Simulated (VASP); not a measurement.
A run of VASP 6.6.1:

The input INCAR:

```
PREC = Accurate
ENCUT = 600
EDIFF = 1E-7
ISMEAR = -1
SIGMA = 0.05
LREAL = False
LASPH = True
NELM = 150
ALGO = Normal
ISIF = 3
LWAVE = False
LCHARG = False
ISPIN = 2
MAGMOM = 0 0 3
LORBIT = 11
LMAXMIX = 4
GGA = RE
LUSE_VDW = True
AGGAC = 0.0
IBRION = 2
NSW = 60
EDIFFG = -0.01
```

File KPOINTS:

```
Automatic mesh
0
Gamma
  8 8 4
```

The input POSCAR:

```
FeI2
1.0
    4.0400000000      0.0000000000      0.0000000000
   -2.0200000000      3.4987426313      0.0000000000
    0.0000000000      0.0000000000      6.7500000000
I Fe
2 1
Direct
    0.6666666667      0.3333333333      0.7500000000
    0.3333333333      0.6666666667      0.2500000000
    0.0000000000      0.0000000000      0.0000000000
```

Potentials or basis: VASP PAW PBE potentials, release 64 (I, Fe).

Run with:

```bash
$ cat potpaw_PBE.64/I/POTCAR potpaw_PBE.64/Fe/POTCAR > POTCAR
$ mpirun -np 1 vasp_std > vasp.out
```

Hardware: 1 thread of Intel(R) Xeon(R) 6975P-C (Granite Rapids), with other jobs on the host.

Question: How long does it take, and how much memory?

Answer: Run time: 22 min on 1 thread of Intel(R) Xeon(R) 6975P-C (Granite Rapids) (shared host), peak memory 0.65 GiB. Counts: scf iterations 160, k points 35, ion steps 15.
